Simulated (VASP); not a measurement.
# LuP (Fm-3m) in VASP: a series of runs, part 2 of 2

VASP 6.6.1.

**4. Relaxation of cell and atoms, PBEsol+D3(BJ)**

This run uses another cell than the first one, of 21.07 Å³/atom, 1.082 times its volume.

INCAR

```
PREC     = Accurate       # precision mode
ENCUT    = 600            # plane-wave cutoff, eV
EDIFF    = 1E-6           # SCF threshold, eV
ISMEAR   = 1              # smearing method
SIGMA    = 0.3            # smearing width, eV
LREAL    = F              # projectors in reciprocal space
LASPH    = T              # aspherical terms in the spheres
NELM     = 60             # most SCF steps
ALGO     = Normal         # electronic algorithm
ISIF     = 3              # what is computed and relaxed
LWAVE    = F              # write WAVECAR
LCHARG   = F              # write CHGCAR
GGA      = PS             # functional
IVDW     = 12             # dispersion correction
IBRION   = 2              # ionic algorithm
NSW      = 60             # ionic steps
EDIFFG   = -0.02          # ionic threshold
```

KPOINTS

```
Automatic mesh
0
Gamma
  6 6 6
```

POSCAR

```
LuP
1.0
    0.0000000000      2.7618570000      2.7618570000
    2.7618570000      0.0000000000      2.7618570000
    2.7618570000      2.7618570000      0.0000000000
Lu P
1 1
Direct
    0.0000000000      0.0000000000      0.0000000000
    0.5000000000      0.5000000000      0.5000000000
```

Potentials or basis: VASP PAW PBE potentials, release 64 (Lu, P).

Started as:

```
$ cat potpaw_PBE.64/Lu/POTCAR potpaw_PBE.64/P/POTCAR > POTCAR
$ mpirun -np 1 vasp_std > vasp.out
```

OUTCAR:

```text
PREC = Accurate
   ENCUT = 600
   EDIFF = 1E-6
   ISMEAR = 1
   LREAL = F
   LASPH = T
   NELM = 60
   ISIF = 3
   GGA = PS
   IVDW = 12
   IBRION = 2
   NSW = 60
   EDIFFG = -0.02
 IVDW          = 12

 ion  position               nearest neighbor table
   1  0.000  0.000  0.000-   2 2.76   2 2.76   2 2.76   2 2.76   2 2.76   2 2.76
   2  0.500  0.500  0.500-   1 2.76   1 2.76   1 2.76   1 2.76   1 2.76   1 2.76

  LATTYP: Found a face centered cubic cell.
 ALAT       =     5.5237140000

  Lattice vectors:

 A1 = (   0.0000000000,   2.7618570000,   2.7618570000)
 A2 = (   2.7618570000,   0.0000000000,   2.7618570000)
 A3 = (   2.7618570000,   2.7618570000,   0.0000000000)

Analysis of symmetry for initial positions (statically):
=====================================================================
 Subroutine PRICEL returns:
 Original cell was already a primitive cell.

 Routine SETGRP: Setting up the symmetry group for a
 face centered cubic supercell.

 Subroutine GETGRP returns: Found 48 space group operations
 (whereof 48 operations were pure point group operations)
 out of a pool of 48 trial point group operations.

The static configuration has the point symmetry O_h .

Analysis of symmetry for dynamics (positions and initial velocities):
=====================================================================
 Subroutine PRICEL returns:
 Original cell was already a primitive cell.

 Routine SETGRP: Setting up the symmetry group for a
 face centered cubic supercell.

 Subroutine GETGRP returns: Found 48 space group operations
 (whereof 48 operations were pure point group operations)
 out of a pool of 48 trial point group operations.

The dynamic configuration has the point symmetry O_h .

 Subroutine INISYM returns: Found 48 space group operations
 (whereof 48 operations are pure point group operations),
 and found     1 'primitive' translations

----------------------------------------------------------------------------------------

                                     Primitive cell

  volume of cell :      42.1341

  direct lattice vectors                    reciprocal lattice vectors
     0.000000000  2.761857000  2.761857000    -0.181037613  0.181037613  0.181037613
     2.761857000  0.000000000  2.761857000     0.181037613 -0.181037613  0.181037613
     2.761857000  2.761857000  0.000000000     0.181037613  0.181037613 -0.181037613

  length of vectors
     3.905855627  3.905855627  3.905855627     0.313566345  0.313566345  0.313566345

  position of ions in fractional coordinates (direct lattice)
     0.000000000  0.000000000  0.000000000
     0.500000000  0.500000000  0.500000000

  ion indices of the primitive-cell ions
   primitive index   ion index
                 1           1
                 2           2

----------------------------------------------------------------------------------------

 KPOINTS: Automatic mesh

Automatic generation of k-mesh.
 Grid dimensions read from file:
 generate k-points for:    6    6    6

 Generating k-lattice:

  Cartesian coordinates                     Fractional coordinates (reciprocal lattice)
    -0.030172936  0.030172936  0.030172936     0.166666667  0.000000000  0.000000000
     0.030172936 -0.030172936  0.030172936     0.000000000  0.166666667  0.000000000
     0.030172936  0.030172936 -0.030172936     0.000000000  0.000000000  0.166666667

  Length of vectors
     0.052261057  0.052261057  0.052261057

  Shift w.r.t. Gamma in fractional coordinates (k-lattice)
     0.000000000  0.000000000  0.000000000

 Subroutine IBZKPT returns following result:
 ===========================================

 Found     16 irreducible k-points:

 Following reciprocal coordinates:
            Coordinates               Weight
  0.000000  0.000000  0.000000      1.000000
  0.166667  0.000000  0.000000      8.000000
  0.333333  0.000000  0.000000      8.000000
  0.500000  0.000000  0.000000      4.000000
  0.166667  0.166667  0.000000      6.000000
  0.333333  0.166667  0.000000     24.000000
[... 8 lines left out ...]
 -0.333333  0.333333  0.166667     24.000000
 -0.333333  0.500000  0.166667     12.000000
   k-points           NKPTS =     16   k-points in BZ     NKDIM =     16   number of bands    NBANDS=     19
   number of dos      NEDOS =    301   number of ions     NIONS =      2
   total plane-waves  NPLWV =  32768
   dimension x,y,z NGX =    32 NGY =   32 NGZ =   32
   dimension x,y,z NGXF=    64 NGYF=   64 NGZF=   64
   ions per type =               1   1
   NGX,Y,Z   is equivalent  to a cutoff of  13.62, 13.62, 13.62 a.u.
   NGXF,Y,Z  is equivalent  to a cutoff of  27.24, 27.24, 27.24 a.u.
 SYSTEM =  unknown system
   PREC   = accura    normal or accurate (medium, high low for compatibility)
   ISTART =      0    job   : 0-new  1-cont  2-samecut
   ICHARG =      2    charge: 1-file 2-atom 10-const
   ISPIN  =      1    spin polarized calculation?
   LNONCOLLINEAR =      F non collinear calculations
   LSORBIT =      F    spin-orbit coupling
   LASPH  =      T    aspherical Exc in radial PAW
   ENCUT  =  600.0 eV  44.10 Ry    6.64 a.u.   7.80  7.80  7.80*2*pi/ulx,y,z
   NELM   =     60;   NELMIN=  2; NELMDL= -5     # of ELM steps
   EDIFF  = 0.1E-05   stopping-criterion for ELM
   LREAL  =      F    real-space projection
   EDIFFG = -.2E-01   stopping-criterion for IOM
   NSW    =     60    number of steps for IOM
   IBRION =      2    ionic relax: 0-MD 1-quasi-New 2-CG
   NFREE  =      1    steps in history (QN), initial steepest desc. (CG)
   ISIF   =      3    stress and relaxation
   ISYM   =      2    0-nonsym 1-usesym 2-fastsym
   POTIM  = 0.5000    time-step for ionic-motion
   TEBEG  =    0.0;   TEEND  =   0.0 temperature during run
   PSTRESS=    0.0 pullay stress
   NELECT =      30.0000    total number of electrons
   NUPDOWN=      -1.0000    fix difference up-down
   EMIN   =  10.00;   EMAX   =-10.00  energy-range for DOS
   EFERMI =   0.00;   METHOD = LEGACY
   ISMEAR =     1;   SIGMA  =   0.30  broadening in eV -4-tet -1-fermi 0-gaus
   EFERMI_NEDOS =   21; number of points for ismear=-14 and -15
   IALGO  =     38    algorithm
   IMIX   =      4    mixing-type and parameters
     AMIX     =   0.40;   BMIX     =  1.00
     AMIX_MAG =   1.60;   BMIX_MAG =  1.00
  volume/ion in A,a.u.               =      21.07       142.17
  Fermi-wavevector in a.u.,A,eV,Ry     =   1.461854  2.762504 29.075891  2.137018
  Thomas-Fermi vector in A             =   2.578137
   LORBIT       =      0    0 simple, 1 ext, 2 COOP (PROOUT), +10 PAW based schemes
   GGA     = PS    functional components
   LHFCALC =     F    Hartree Fock is set to
   AEXX    =    0.0000 exact exchange contribution
   IVDW    =    12    specifies the selected vdW correction
   LEPSILON=     F    determine dielectric tensor
   LRPA    =     F    only Hartree local field effects (RPA)
 conjugate gradient relaxation of ions
 non-spin polarized calculation
 Methfessel and Paxton  Order N= 1 SIGMA  =   0.30
  energy-cutoff  :      600.00
  volume of cell :       42.13
 maximum number of plane-waves:      1420
   NGX = 15   NGY = 15   NGZ = 15

--------------------------------------- Ionic step        1  -------------------------------------------

 number of electron      30.0000005 magnetization

 Free energy of the ion-electron system (eV)
  ---------------------------------------------------
  ext. energy  EPLUGINS =         0.00000000
  ---------------------------------------------------
  free energy    TOTEN  =       -13.88778213 eV

  energy without entropy =      -13.88682905  energy(sigma->0) =      -13.88746444

------------------------ aborting loop because EDIFF is reached ----------------------------------------

 Edisp (eV)   -0.80432

 E8    (eV) :    -0.5531
[... 105 lines left out ...]
  FREE ENERGIE OF THE ION-ELECTRON SYSTEM (eV)
  ---------------------------------------------------
  free  energy   TOTEN  =       -14.7558611246 eV

  energy  without entropy=      -14.7559844437  energy(sigma->0) =      -14.75590223

[... ionic steps 4 to 10 ...]

--------------------------------------- Ionic step       11  -------------------------------------------

 number of electron      29.9999996 magnetization

------------------------ aborting loop because EDIFF is reached ----------------------------------------
[... 75 lines left out ...]
--------------------------------------- Ionic step       13  -------------------------------------------

 number of electron      29.9999996 magnetization

 Free energy of the ion-electron system (eV)
  ---------------------------------------------------
  ext. energy  EPLUGINS =         0.00000000
  ---------------------------------------------------
  free energy    TOTEN  =       -13.88716906 eV

  energy without entropy =      -13.88734119  energy(sigma->0) =      -13.88722643

 E-fermi :   4.2340     XC(G=0): -11.4665

 val. band max:        4.1017569768   @ k =   0.3333   0.3333   0.0000
 cond. band min:       4.2403444876   @ k =   0.1667   0.1667   0.0000
 fundamental gap:      0.1385875108
 Fermi energy:         4.2339633721

 k-point     1 :       0.0000    0.0000    0.0000
  band No.  band energies     occupation
      1     -50.9016      2.00000
      2     -21.5363      2.00000
      3     -21.5363      2.00000
      4     -21.5363      2.00000
      5      -6.8885      2.00000
      6       0.1732      2.00000
[... 374 lines left out ...]
  FREE ENERGIE OF THE ION-ELECTRON SYSTEM (eV)
  ---------------------------------------------------
  free  energy   TOTEN  =       -14.7558693281 eV

  energy  without entropy=      -14.7560414570  energy(sigma->0) =      -14.75592670

 reached required accuracy - stopping structural energy minimisation
```

Wall time 2.1 min (1 thread of Intel Xeon 6975P-C, shared host); peak memory 0.21 GiB.

Results:

* Free energy: -14.7559 eV
* Relaxed volume: 19.56 Å³/atom
* Relaxed cell: a = 3.810 Å, b = 3.810 Å, c = 3.810 Å, α = 60.00°, β = 60.00°, γ = 60.00°
* Space group after relaxing (to 0.05 Å): Fm-3m (No. 225)
* Energy gained by relaxing: 31.9 meV/atom
* Ionic steps: 13
* Pressure after relaxing: 0.0 GPa
* Band gap on the k mesh: none (metal or under the smearing width)
* Dispersion energy per atom: -0.434 eV

Step by step:
```csv
step,energy change (eV),largest force (eV/Å),pressure (GPa),volume (Å³)
1,0.0000,0.0000,-6.47,42.13
2,-0.0302,0.0000,5.52,37.16
3,-0.0638,0.0000,0.29,39.16
4,-0.0636,0.0000,-0.38,39.27
5,-0.0636,0.0000,-0.37,39.26
6,-0.0637,0.0000,-0.31,39.22
7,-0.0637,0.0000,-0.17,39.22
8,-0.0637,0.0000,-0.17,39.22
9,-0.0637,0.0000,-0.17,39.21
10,-0.0637,0.0000,-0.31,39.21
11,-0.0637,0.0000,-0.19,39.19
12,-0.0638,0.0000,-0.16,39.17
13,-0.0638,0.0000,-0.04,39.11
```

Final structure:
```
Lu P
1.0
     0.00000    2.69424    2.69424
     2.69424    0.00000    2.69424
     2.69424    2.69424    0.00000
Lu P
1 1
Direct
  0.00000 0.00000 0.00000
  0.50000 0.50000 0.50000
```

Levels at points of the mesh, in eV from the Fermi level:
```csv
k point,band 11,band 12,band 13,band 14,band 15,band 16,band 17,band 18,band 19
"(0.00, 0.00, 0.00)",-3.92,-3.92,1.03,1.03,1.03,1.78,1.78,1.78,2.73
"(0.50, 0.00, 0.00)",-3.94,-3.92,-3.91,-2.01,-2.01,4.46,5.27,5.27,5.37
"(0.50, 0.50, 0.00)",-3.95,-3.94,-2.92,-0.58,-0.39,-0.39,3.90,4.14,6.35
```

Caveat: the PAW data sets were made with another functional, which shifts forces and pressure a little; pairwise dispersion overbinds metals, which lowers pressure and volume.

**5. The runs side by side**

| task | cell | k mesh | cutoff (eV) | gap on the mesh (eV) | pressure (GPa) |
| --- | --- | --- | --- | --- | --- |
| single point | Fm-3m, 19.47 Å³/atom | 6 × 6 × 6 | 520 | none | 0.4 |
| single point | Fm-3m, 19.47 Å³/atom | 8 × 8 × 8 | 520 | none | 0.5 |
| relaxation of cell and atoms | relaxed | 6 × 6 × 6 | 600 | none | 0.0 |

Alike in all rows: level PBEsol+D3(BJ); potentials or basis VASP PAW PBE potentials, release 64 (Lu, P); no spin polarisation; smearing methfessel-paxton 0.3 eV.

Caveats: the PAW data sets were made with another functional, which shifts forces and pressure a little; pairwise dispersion overbinds metals, which lowers pressure and volume.

Absolute energies hang on the potentials; compare differences alone.
